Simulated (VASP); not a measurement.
# Nb2AlC: cell size against the level of theory

How close do the usual functionals, with and without dispersion, come to the cell of Nb2AlC? The levels: LDA, PBEsol, r2SCAN, r2SCAN + rVV10, vdW-DF-cx, optB86b-vdW and r2SCAN + D4. The start is a computed cell from the Materials Project.

Program: VASP 6.6.1. Level of theory: LDA; plane waves and PAW (Al, Nb_sv, C), in the first sound run; inputs show where later runs differ. Results are calculated unless marked as measured.

The experiments to compare with:

“Nickel-adsorbed two-dimensional Nb2C MXene for enhanced energy storage applications” (2022, pmc:8981252) reports for Nb2AlC, hexagonal MAX phase, by powder XRD, Cu K-alpha (MAX powder, 200 mesh, before etching): lattice constant c (c of the parent MAX phase from the (002) peak) 13.83 Å [c derived from the single (002) peak position, not a full refinement].

## Step 1: The starting structure

Before any relaxation, the start is as follows. The structure is hexagonal, space group P6_3/mmc (No. 194). The conventional cell has a = 3.123 Å, b = 3.123 Å, c = 13.938 Å, α = 90.00°, β = 90.00°, γ = 120.00°. Nearest to Al lie 6 Nb at 2.87 Å and 6 Al at 3.12 Å. Nearest to Nb lie 3 C at 2.19 Å and 3 Al at 2.87 Å. Nearest to C lie 6 Nb at 2.19 Å. Farther neighbours are not listed.

Coordinates:

```
Al Nb C
1.0
     3.12257    0.00000    0.00000
    -1.56128    2.70422    0.00000
     0.00000    0.00000   13.93807
Al Nb C
2 4 2
Cartesian
  0.0000 1.8028 10.4535
  1.5613 0.9014 3.4845
  0.0000 1.8028 1.2509
  1.5613 0.9014 8.2200
  1.5613 0.9014 12.6871
  0.0000 1.8028 5.7181
  0.0000 0.0000 0.0000
  0.0000 0.0000 6.9690
```

## Step 2: Relaxation with LDA

The start need not lie at this functional's minimum. ISIF = 3 frees volume, shape and positions, and EDIFFG sets the threshold on forces and stress at which the search stops. LDA, the lowest rung, knows the local density alone.

Contents of INCAR:

```
SYSTEM = Nb2AlC
PREC = Accurate
ENCUT = 560
EDIFF = 1E-06
NELM = 100
ISMEAR = -1
SIGMA = 0.05
LREAL = .FALSE.
ALGO = Normal
GGA = CA
NBANDS = 41
LASPH = .TRUE.
LORBIT = 11
LWAVE = .FALSE.
LCHARG = .FALSE.
KPAR = 8
IBRION = 2
NSW = 60
ISIF = 3
EDIFFG = -0.01
```

Contents of POSCAR:

```
Nb2AlC
1.0
    3.1225695162      0.0000000000      0.0000000000
   -1.5612847581      2.7042245261      0.0000000000
    0.0000000000      0.0000000000     13.9380655300
Al Nb C
2 4 2
Direct
    0.3333333300      0.6666666700      0.7500000000
    0.6666666700      0.3333333300      0.2500000000
    0.3333333300      0.6666666700      0.0897486000
    0.6666666700      0.3333333300      0.5897486000
    0.6666666700      0.3333333300      0.9102514000
    0.3333333300      0.6666666700      0.4102514000
    0.0000000000      0.0000000000      0.0000000000
    0.0000000000      0.0000000000      0.5000000000
```

Contents of KPOINTS:

```
Automatic mesh
0
Gamma
10 10 2
0 0 0
```

PAW data sets: Al, Nb_sv and C (PBE family, release 64).

Started as:

```
> mpirun -np 8 vasp_std
```

Output:

```text
[banner, memory and clock lines left out]
running    8 mpi-ranks, on    1 nodes
 distrk:  each k-point on    1 cores,    8 groups
 distr:  one band on    1 cores,    1 groups

 POSCAR found type information on POSCAR AlNbC
 POSCAR found :  3 types and       8 ions
|                                                                             |
|           W    W    AA    RRRRR   N    N  II  N    N   GGGG   !!!           |
|           W    W   A  A   R    R  NN   N  II  NN   N  G    G  !!!           |
|           W    W  A    A  R    R  N N  N  II  N N  N  G       !!!           |
|           W WW W  AAAAAA  RRRRR   N  N N  II  N  N N  G  GGG   !            |
|           WW  WW  A    A  R   R   N   NN  II  N   NN  G    G                |
|           W    W  A    A  R    R  N    N  II  N    N   GGGG   !!!           |
|                                                                             |
|     For optimal performance we recommend to set                             |
|       NCORE = 2 up to number-of-cores-per-socket                            |
|     NCORE specifies how many cores store one orbital (NPAR=cpu/NCORE).      |
|     This setting can greatly improve the performance of VASP for DFT.       |
|     The default, NCORE=1 might be grossly inefficient on modern             |
|     multi-core architectures or massively parallel machines. Do your        |
|     Unfortunately you need to use the default for GW and RPA                |
|     calculations (for HF NCORE is supported but not extensively tested      |
|     yet).                                                                   |
|                                                                             |

|                                                                             |
|               ----> ADVICE to this user running VASP <----                  |
|                                                                             |
|     You enforced a specific xc type in the INCAR file but a different       |
|     [... a line on the potential file left out ...]
|     I HOPE YOU KNOW WHAT YOU ARE DOING!                                     |
|                                                                             |

 LDA part: xc-table for (Slater(with rela. corr.)+CA(PZ))
 , standard interpolation
 POSCAR, INCAR and KPOINTS ok, starting setup
 FFT: planning ... GRIDC
 FFT: planning ... GRID_SOFT
 FFT: planning ... GRID
 WAVECAR not read
 entering main loop
       N       E                     dE             d eps       ncg     rms          rms(c)
DAV:   1     0.766324285189E+03    0.76632E+03   -0.36309E+04  2296   0.171E+03
DAV:   2    -0.140539801956E+02   -0.78038E+03   -0.76009E+03  2778   0.654E+02
DAV:   3    -0.829237464295E+02   -0.68870E+02   -0.67702E+02  3864   0.145E+02
DAV:   4    -0.873088527838E+02   -0.43851E+01   -0.43390E+01  3560   0.324E+01
DAV:   5    -0.876305607548E+02   -0.32171E+00   -0.32004E+00  3919   0.931E+00    0.213E+01
DAV:   6    -0.784184094772E+02    0.92122E+01   -0.59880E+01  3248   0.348E+01    0.594E+00
DAV:   7    -0.783980672162E+02    0.20342E-01   -0.54559E+00  3736   0.106E+01    0.377E+00
DAV:   8    -0.783627556626E+02    0.35312E-01   -0.61933E-01  3208   0.354E+00    0.171E+00
DAV:   9    -0.783555331290E+02    0.72225E-02   -0.10408E-01  3512   0.189E+00    0.600E-01
DAV:  10    -0.783548389912E+02    0.69414E-03   -0.23232E-02  3264   0.964E-01    0.787E-02
DAV:  11    -0.783549565790E+02   -0.11759E-03   -0.16006E-03  3255   0.296E-01    0.592E-02
DAV:  12    -0.783549903030E+02   -0.33724E-04   -0.23532E-04  4016   0.104E-01    0.177E-02
DAV:  13    -0.783549878464E+02    0.24566E-05   -0.46398E-05  2982   0.349E-02    0.768E-03
DAV:  14    -0.783549874970E+02    0.34939E-06   -0.50690E-06  2576   0.149E-02
   1 F= -.78354987E+02 E0= -.78345628E+02  d E =-.783550E+02
 curvature:   0.00 expect dE= 0.000E+00 dE for cont linesearch  0.000E+00
 trial: gam= 0.00000 g(F)=  0.134E+00 g(S)=  0.825E+00 ort = 0.000E+00 (trialstep = 0.100E+01)
 search vector abs. value=  0.959E+00
 bond charge predicted
       N       E                     dE             d eps       ncg     rms          rms(c)
DAV:   1    -0.848558380768E+02   -0.65009E+01   -0.29343E+02  2998   0.160E+02    0.263E+01
DAV:   2    -0.788449141841E+02    0.60109E+01   -0.32772E+01  3147   0.475E+01    0.822E+00
DAV:   3    -0.775863016510E+02    0.12586E+01   -0.49915E+00  3842   0.145E+01    0.390E+00
DAV:   4    -0.776373237515E+02   -0.51022E-01   -0.13836E+00  3996   0.419E+00    0.183E+00
DAV:   5    -0.776928495096E+02   -0.55526E-01   -0.20433E-01  4052   0.246E+00    0.150E+00
DAV:   6    -0.777580056930E+02   -0.65156E-01   -0.15054E-01  4226   0.192E+00    0.307E-01
DAV:   7    -0.777614886230E+02   -0.34829E-02   -0.16956E-02  4248   0.643E-01    0.566E-02
DAV:   8    -0.777617350462E+02   -0.24642E-03   -0.24992E-03  3663   0.229E-01    0.430E-02
DAV:   9    -0.777617284266E+02    0.66196E-05   -0.19848E-04  3613   0.103E-01    0.214E-02
DAV:  10    -0.777617308757E+02   -0.24491E-05   -0.22270E-05  3302   0.364E-02    0.444E-03
DAV:  11    -0.777617299840E+02    0.89169E-06   -0.34431E-06  2165   0.181E-02
   2 F= -.77761730E+02 E0= -.77755339E+02  d E =0.593258E+00
[...]
3 F= -.78518266E+02 E0= -.78510121E+02  d E =-.163279E+00
[...]
4 F= -.78518428E+02 E0= -.78510308E+02  d E =-.163440E+00
[...]
5 F= -.78518385E+02 E0= -.78510283E+02  d E =-.163397E+00
[...]
6 F= -.78518671E+02 E0= -.78510582E+02  d E =-.286686E-03
[...]
7 F= -.78518705E+02 E0= -.78510614E+02  d E =-.320761E-03
[...]
8 F= -.78518779E+02 E0= -.78510746E+02  d E =-.736723E-04
 trial-energy change:   -0.000074  1 .order   -0.000073   -0.000344    0.000197
 step:   0.5252(harm=  0.5252)  dis= 0.00126  next Energy=   -78.518814 (dE=-0.109E-03)
 bond charge predicted
       N       E                     dE             d eps       ncg     rms          rms(c)
DAV:   1    -0.785187710702E+02    0.76583E-05   -0.11483E-02  2654   0.827E-01    0.367E-02
DAV:   2    -0.785188215752E+02   -0.50505E-04   -0.87406E-04  2577   0.217E-01    0.214E-02
DAV:   3    -0.785188133319E+02    0.82434E-05   -0.62334E-05  3740   0.602E-02    0.855E-03
DAV:   4    -0.785188128432E+02    0.48870E-06   -0.57983E-06  2475   0.141E-02
   9 F= -.78518813E+02 E0= -.78510759E+02  d E =-.107516E-03
 curvature:  -0.39 expect dE=-0.281E-05 dE for cont linesearch -0.182E-08
 trial: gam= 0.01660 g(F)=  0.173E-05 g(S)=  0.551E-05 ort =-0.170E-05 (trialstep = 0.766E+00)
 search vector abs. value=  0.736E-05
 reached required accuracy - stopping structural energy minimisation
```

Run time: 70 s. Hardware: 8 MPI ranks of Intel Xeon 6975P-C (Granite Rapids), shared host; peak memory 2.6 GiB; 7.5 min of CPU time.

The logs omit lines about the potential files and the build; timing stands in the text.

OUTCAR, selected parts (step 2):

```text
ion  position               nearest neighbor table
   1  0.333  0.667  0.750-   4 2.87   5 2.87   4 2.87   5 2.87   4 2.87   5 2.87
   2  0.667  0.333  0.250-   3 2.87   6 2.87   3 2.87   6 2.87   3 2.87   6 2.87
   3  0.333  0.667  0.090-   7 2.19   7 2.19   7 2.19   2 2.87   2 2.87   2 2.87
   4  0.667  0.333  0.590-   8 2.19   8 2.19   8 2.19   1 2.87   1 2.87   1 2.87
   5  0.667  0.333  0.910-   7 2.19   7 2.19   7 2.19   1 2.87   1 2.87   1 2.87
   6  0.333  0.667  0.410-   8 2.19   8 2.19   8 2.19   2 2.87   2 2.87   2 2.87
   7  0.000  0.000  0.000-   3 2.19   5 2.19   3 2.19   5 2.19   5 2.19   3 2.19
   8  0.000  0.000  0.500-   4 2.19   6 2.19   6 2.19   4 2.19   4 2.19   6 2.19

  LATTYP: Found a hexagonal cell.
 ALAT       =     3.1225695162
 C/A-ratio  =     4.4636525969

 Subroutine GETGRP returns: Found 24 space group operations
 (whereof 12 operations were pure point group operations)

The static configuration has the point symmetry D_3d.
 The point group associated with its full space group is D_6h.

 Found     28 irreducible k-points:

   k-points           NKPTS =     28   k-points in BZ     NKDIM =     28   number of bands    NBANDS=     41

   dimension x,y,z NGX =    24 NGY =   24 NGZ =  108
   dimension x,y,z NGXF=    48 NGYF=   48 NGZF=  216

   ENCUT  =  560.0 eV  41.16 Ry    6.42 a.u.   6.03  6.03 26.89*2*pi/ulx,y,z

   NELECT =      66.0000    total number of electrons

 k-points in reciprocal lattice and weights: Automatic mesh
   0.00000000  0.00000000  0.00000000       0.005
   0.10000000 -0.00000000  0.00000000       0.030
   0.20000000 -0.00000000  0.00000000       0.030
   0.30000000 -0.00000000  0.00000000       0.030
   0.40000000 -0.00000000  0.00000000       0.030
   0.50000000 -0.00000000  0.00000000       0.015
   0.10000000  0.10000000  0.00000000       0.030
   0.20000000  0.10000000  0.00000000       0.060
   0.30000000  0.10000000  0.00000000       0.060
[...]
0.40000000  0.20000000  0.50000000       0.030
   0.30000000  0.30000000  0.50000000       0.030

 average (electrostatic) potential at core
       1 -68.7010       2 -68.7010       3 -77.7238       4 -77.7238       5 -77.7238
       6 -77.7238       7 -44.1960       8 -44.1960

 E-fermi :  10.4976

 k-point     1 :       0.0000    0.0000    0.0000
  band No.  band energies     occupation
    ...
     30       9.5767      2.00000
     31      10.1245      1.99885
     32      10.1245      1.99885
     33      10.1548      1.99790
     34      10.1548      1.99790
     35      11.5752      0.00000
     36      11.5752      0.00000
     37      11.6853      0.00000
     38      11.6853      0.00000
     39      12.6104      0.00000
    ...

 k-point     2 :       0.1000   -0.0000    0.0000
  band No.  band energies     occupation
    ...
     30       9.6572      2.00000
     31       9.6861      2.00000
     32       9.8254      2.00000
     33      10.3419      1.91494
     34      10.3808      1.82361
     35      10.9160      0.00046
     36      11.4051      0.00000
     37      11.4534      0.00000
     38      11.5305      0.00000
     39      12.6126      0.00000
    ...

 k-point     3 :       0.2000   -0.0000    0.0000
  band No.  band energies     occupation
    ...
     29       8.6304      2.00000
     30       8.9119      2.00000
     31       9.3257      2.00000
     32      10.0395      1.99979
     33      10.3748      1.84201
     34      10.8228      0.00299
     35      10.9240      0.00040
     36      11.3059      0.00000
     37      11.5714      0.00000
     38      11.6871      0.00000
    ...

  Total       -0.0153430     -0.0153430      0.0210631      0.0000000      0.0000000      0.0000000
  in kB       -0.2174409     -0.2174409      0.2985054      0.0000000      0.0000000      0.0000000
  external PRESSURE =      -0.0454588 kB  Pullay stress =       0.0000000 kB

  energy-cutoff  :      560.00
  volume of cell :      113.05
      direct lattice vectors                 reciprocal lattice vectors
     3.080905997 -0.000000000 -0.000000000     0.324579848  0.187396263 -0.000000000
    -1.540452998  2.668142860  0.000000000     0.000000000  0.374792525 -0.000000000
    -0.000000000  0.000000000 13.752865598     0.000000000 -0.000000000  0.072712119

 POSITION                                       TOTAL-FORCE (eV/Angst)
 -----------------------------------------------------------------------------------
     -0.00000      1.77876     10.31465        -0.000000      0.000000      0.000000
      1.54045      0.88938      3.43822        -0.000000      0.000000      0.000000
     -0.00000      1.77876      1.21946         0.000000     -0.000000      0.002997
      1.54045      0.88938      8.09589        -0.000000      0.000000      0.002997
      1.54045      0.88938     12.53341        -0.000000      0.000000     -0.002997
     -0.00000      1.77876      5.65697         0.000000     -0.000000     -0.002997
      0.00000     -0.00000      0.00000        -0.000000      0.000000      0.000000
      0.00000      0.00000      6.87643        -0.000000      0.000000      0.000000
 -----------------------------------------------------------------------------------
    total drift:                               -0.000022      0.000013     -0.000001

  FREE ENERGIE OF THE ION-ELECTRON SYSTEM (eV)
  ---------------------------------------------------
  free  energy   TOTEN  =       -78.5188128432 eV

  energy  without entropy=      -78.5027060517  energy(sigma->0) =      -78.51075945

 reached required accuracy - stopping structural energy minimisation

 total charge
# of ion       s       p       d       tot
------------------------------------------
    1        0.424   0.376   0.000   0.800
    2        0.424   0.376   0.000   0.800
    3        2.180   6.061   2.510  10.751
    4        2.180   6.061   2.510  10.751
    5        2.180   6.061   2.510  10.751
    6        2.180   6.061   2.510  10.751
    7        0.881   1.566   0.000   2.446
    8        0.881   1.566   0.000   2.446
--------------------------------------------------
tot         11.328  28.128  10.039  49.495

[... 3 further parts left out ...]
```

CONTCAR:

```
Nb2AlC
   1.00000000000000
     3.0809059968694932   -0.0000000000000000   -0.0000000000000000
    -1.5404529984347466    2.6681428599492008    0.0000000000000000
    -0.0000000000000000    0.0000000000000000   13.7528655977934875
  Al              Nb              C
     2     4     2
Direct
     0.3333333300000021    0.6666666699999979    0.7500000000000000
     0.6666666699999979    0.3333333300000021    0.2500000000000000
     0.3333333300000021    0.6666666699999979    0.0886694352687273
     0.6666666699999979    0.3333333300000021    0.5886694352687272
     0.6666666699999979    0.3333333300000021    0.9113305647312728
     0.3333333300000021    0.6666666699999979    0.4113305647312727
     0.0000000000000000    0.0000000000000000    0.0000000000000000
     0.0000000000000000    0.0000000000000000    0.5000000000000000
```

The PAW data sets were made with PBE, though LDA sets exist; this is a small mismatch. The run keeps the 24 symmetry operations of its start, so it cannot find a distortion of lower symmetry.

Relaxation path:

| step | energy less that of the first step (eV) | largest force (eV/Å) | pressure (GPa) | volume (Å³) |
| --- | --- | --- | --- | --- |
| 1 | 0.0000 | 0.8331 | -9.19 | 117.69 |
| 2 | 0.5933 | 2.0864 | 24.96 | 103.90 |
| 3 | -0.1633 | 0.0785 | -0.22 | 113.06 |
| 4 | -0.1634 | 0.0550 | 0.04 | 112.93 |
| 5 | -0.1634 | 0.0369 | 0.25 | 112.84 |
| 6 | -0.1637 | 0.0306 | -0.26 | 113.15 |
| 7 | -0.1637 | 0.0327 | -0.14 | 113.07 |
| 8 | -0.1638 | 0.0242 | 0.06 | 113.04 |
| 9 | -0.1638 | 0.0030 | 0.00 | 113.05 |

| conventional cell, symmetrised | before | after | change |
| --- | --- | --- | --- |
| a (Å) | 3.123 | 3.081 | -1.3 % |
| b (Å) | 3.123 | 3.081 | -1.3 % |
| c (Å) | 13.938 | 13.753 | -1.3 % |
| volume (Å³/atom) | 14.71 | 14.13 | -3.9 % |

The atoms that moved most (Å, as changes of fractional coordinates times the final cell):

| atom | dx | dy | dz | length |
| --- | --- | --- | --- | --- |
| Nb6 | 0.000 | 0.000 | 0.015 | 0.015 |
| Nb3 | 0.000 | 0.000 | -0.015 | 0.015 |
| Nb4 | 0.000 | 0.000 | -0.015 | 0.015 |
| Nb5 | 0.000 | 0.000 | 0.015 | 0.015 |

Final coordinates:

```cif
data_structure
_symmetry_space_group_name_H-M 'P 1'
_symmetry_Int_Tables_number 1
_cell_length_a 3.0809
_cell_length_b 3.0809
_cell_length_c 13.7529
_cell_angle_alpha 90.000
_cell_angle_beta 90.000
_cell_angle_gamma 120.000
_cell_volume 113.05
loop_
_atom_site_label
_atom_site_type_symbol
_atom_site_fract_x
_atom_site_fract_y
_atom_site_fract_z
_atom_site_occupancy
Al1 Al 0.33333 0.66667 0.75000 1
Al2 Al 0.66667 0.33333 0.25000 1
Nb3 Nb 0.33333 0.66667 0.08867 1
Nb4 Nb 0.66667 0.33333 0.58867 1
Nb5 Nb 0.66667 0.33333 0.91133 1
Nb6 Nb 0.33333 0.66667 0.41133 1
C7 C 0.00000 0.00000 0.00000 1
C8 C 0.00000 0.00000 0.50000 1
```

This step gave:

```
electrons                       : 66
bands                           : 41
irreducible k points            : 28
symmetry operations             : 24
free energy (TOTEN)             : -78.5188 eV
energy at zero smearing         : -78.5108 eV
Fermi energy                    : 10.50 eV
pressure                        : -0.004546 GPa
metallic                        : yes
SCF cycles over all ionic steps : 73
```

It ends with a largest force of 0.003 eV/Å and a pressure of 0.00 GPa. The conventional cell has a = 3.081 and c = 13.753 Å.

(Continued in part 2 of 3.)

[Lines on the potential files, build, host, timing and source positions are cut from VASP's logs without a mark.]

[Logs are printed without paths, hosts, clocks, repeated set-up lines and the standing remarks that a program may print on its own settings, such as how far it seeks lower states.]

[Hosts, paths, dates, database ids (printed as entryN), source tags and the programs' standing remarks are cut or masked in the printed files.]

[A measured line is paired with the nearest computed mode of its activity, which favours agreement.]

[In band tables of VASP the shares of atoms and orbitals are scaled to a sum of 1 inside the atoms' spheres.]
